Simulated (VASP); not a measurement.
# Settings for CdSe: G0W0 on PBE

CdSe, F-43m (no. 216), 2 atoms in the cell. PBE, GW; PAW potentials Cd_GW, Se_GW (PBE set). VASP 6.6.1.

Wanted: quasiparticle gap at the zone centre within 0.05 eV; correction of the gap between the band edges on the mesh within 0.05 eV.

GW scheme: G0W0; Iterations: 1.

Correction of the gap between the band edges on the mesh: the quasiparticle gap less the starting one, each between the band edges on the mesh, wherever they lie.

POSCAR:
```
CdSe
1.0
    0.0000000000      3.0702711986      3.0702711986
    3.0702711986      0.0000000000      3.0702711986
    3.0702711986      3.0702711986      0.0000000000
Cd Se
1 1
Direct
    0.0000000000      0.0000000000      0.0000000000
    0.2500000000      0.2500000000      0.2500000000
```

The series start from Grid for exchange (PRECFOCK): Normal; Response cutoff (eV): 100; Band count (at most all that the basis holds): filled + 1.5 x plane waves under ENCUTGW; Orbital cutoff (eV): 300; k mesh: 3 3 3; Frequency points: 48; Groups of k points: 1. Each series keeps the choices made before it, and each single choice may use up half of a tolerance. Times cover all steps of a run.

## Grid for exchange (PRECFOCK)

| Grid for exchange (PRECFOCK) | Quasiparticle gap at the zone centre (eV) | Correction of the gap between the band edges on the mesh (eV) | Time (s) |
|---|---|---|---|
| Normal | 1.067 | 0.578 | 42 |
| Fast | 1.063 | 0.575 | 25 |
| Low | 1.063 | 0.575 | 26 |

## Response cutoff (eV)

| Response cutoff (eV) | Quasiparticle gap at the zone centre (eV) | Correction of the gap between the band edges on the mesh (eV) | Time (s) |
|---|---|---|---|
| 50 | 0.943 | 0.454 | 17 |
| 100 | 1.063 | 0.575 | 25 |
| 150 | 1.107 | 0.618 | 40 |
| 200 (reference) | 1.119 | 0.631 | 67 |

## Band count (at most all that the basis holds)

| Band count (at most all that the basis holds) | Quasiparticle gap at the zone centre (eV) | Correction of the gap between the band edges on the mesh (eV) | Time (s) |
|---|---|---|---|
| filled + 0.15 x plane waves under ENCUTGW | 1.122 | 0.633 | 18 |
| filled + 0.4 x plane waves under ENCUTGW | 1.100 | 0.612 | 22 |
| filled + 0.8 x plane waves under ENCUTGW | 1.111 | 0.623 | 29 |
| filled + 1.5 x plane waves under ENCUTGW | 1.107 | 0.618 | 40 |
| filled + 2.0 x plane waves under ENCUTGW (reference) | 1.111 | 0.623 | 48 |

## Orbital cutoff (eV)

| Orbital cutoff (eV) | Quasiparticle gap at the zone centre (eV) | Correction of the gap between the band edges on the mesh (eV) | Time (s) |
|---|---|---|---|
| 250 | 1.123 | 0.635 | 17 |
| 300 | 1.122 | 0.633 | 18 |
| 450 (reference) | 1.087 | 0.594 | 26 |

## k mesh

| k mesh | Quasiparticle gap at the zone centre (eV) | Correction of the gap between the band edges on the mesh (eV) | Time (s) |
|---|---|---|---|
| 2 2 2 | 0.982 | 0.615 | 19 |
| 3 3 3 | 1.087 | 0.594 | 26 |
| 4 4 4 (reference) | 1.140 | 0.615 | 59 |

## Frequency points

| Frequency points | Quasiparticle gap at the zone centre (eV) | Correction of the gap between the band edges on the mesh (eV) | Time (s) |
|---|---|---|---|
| 8 | 1.541 | 1.015 | 74 |
| 16 | 0.961 | 0.435 | 85 |
| 32 | 1.156 | 0.630 | 58 |
| 48 | 1.140 | 0.615 | 59 |
| 96 (reference) | 1.107 | 0.581 | 62 |

## Groups of k points

| Groups of k points | Quasiparticle gap at the zone centre (eV) | Correction of the gap between the band edges on the mesh (eV) | Time (s) |
|---|---|---|---|
| 1 | 1.107 | 0.581 | 62 |
| 4 | 1.107 | 0.582 | 56 |

## Question

The rows run from the loosest to the tightest (no order: grid for exchange, groups of k points). For each series: choose the loosest value from which every tighter one stays within half of the tolerance; where there is no order, keep the first row unless others stay within half of the tolerance and take at least 30 % less time, and then take the fastest.

## Answer

- Grid for exchange (PRECFOCK): Fast
- Response cutoff (eV): 150
- Band count (at most all that the basis holds): filled + 0.15 x plane waves under ENCUTGW
- Orbital cutoff (eV): 450, the tightest run, since the next looser one is off by more than half of the tolerance (convergence isn't shown beyond it)
- k mesh: 4 4 4, the tightest run, since the next looser one is off by more than half of the tolerance (convergence isn't shown beyond it)
- Frequency points: 96, the tightest run, since the next looser one is off by more than half of the tolerance (convergence isn't shown beyond it)
- Groups of k points: 1

A joint check of all choices isn't shown.

## The input

INCAR.step1:
```
PREC = Accurate ; ENCUT = 450
ISMEAR = 0 ; SIGMA = 0.05
LASPH = T ; LREAL = F
GGA = PE ; ALGO = Normal
EDIFF = 1E-8 ; NELM = 150
LWAVE = T ; LCHARG = F
```

INCAR.step2, as INCAR.step1 but for:
```
- ALGO = Normal
- NELM = 150
+ ALGO = Exact
+ NELM = 1
+ ISTART = 1
+ NBANDS = 44
+ LOPTICS = T
```

INCAR.step3:
```
PREC = Accurate ; ENCUT = 450
ISMEAR = 0 ; SIGMA = 0.05
LASPH = T ; LREAL = F
GGA = PE ; ALGO = EVGW0
NBANDS = 44 ; NBANDSGW = 13
ENCUTGW = 150 ; NOMEGA = 96
PRECFOCK = Fast ; ISTART = 1
LWAVE = F ; LCHARG = F
NELMGW = 1
```

KPOINTS:
```
Automatic mesh
0
Gamma
  4 4 4
  0 0 0
```

Commands (each step's output is kept before the next begins):
```
cat potpaw_PBE.64/Cd_GW/POTCAR potpaw_PBE.64/Se_GW/POTCAR > POTCAR
cp INCAR.step1 INCAR
mpirun -np 4 vasp_std > vasp.out
cp INCAR.step2 INCAR
mpirun -np 4 vasp_std > vasp.out
cp INCAR.step3 INCAR
mpirun -np 4 vasp_std > vasp.out
```

Limits: the sum over empty states is short: their number is 0.15 times that of the plane waves under the response cutoff.

The chosen input took VASP 6.6.1 62 s on 4 cores (Intel Xeon Platinum 8259CL @ 2.50GHz (Skylake/Cascade Lake)), a shared host.

## An input that fails: NCORE = 2 in the GW step

VASP's message: VASP internal routines have requested a change of the k-point set. Unfortunately, this is only possible if NPAR=number of nodes. Please remove the tag NPAR from the INCAR file and restart the ….

Changes against the starting input:
```
(step 3)
+ NCORE = 2
```
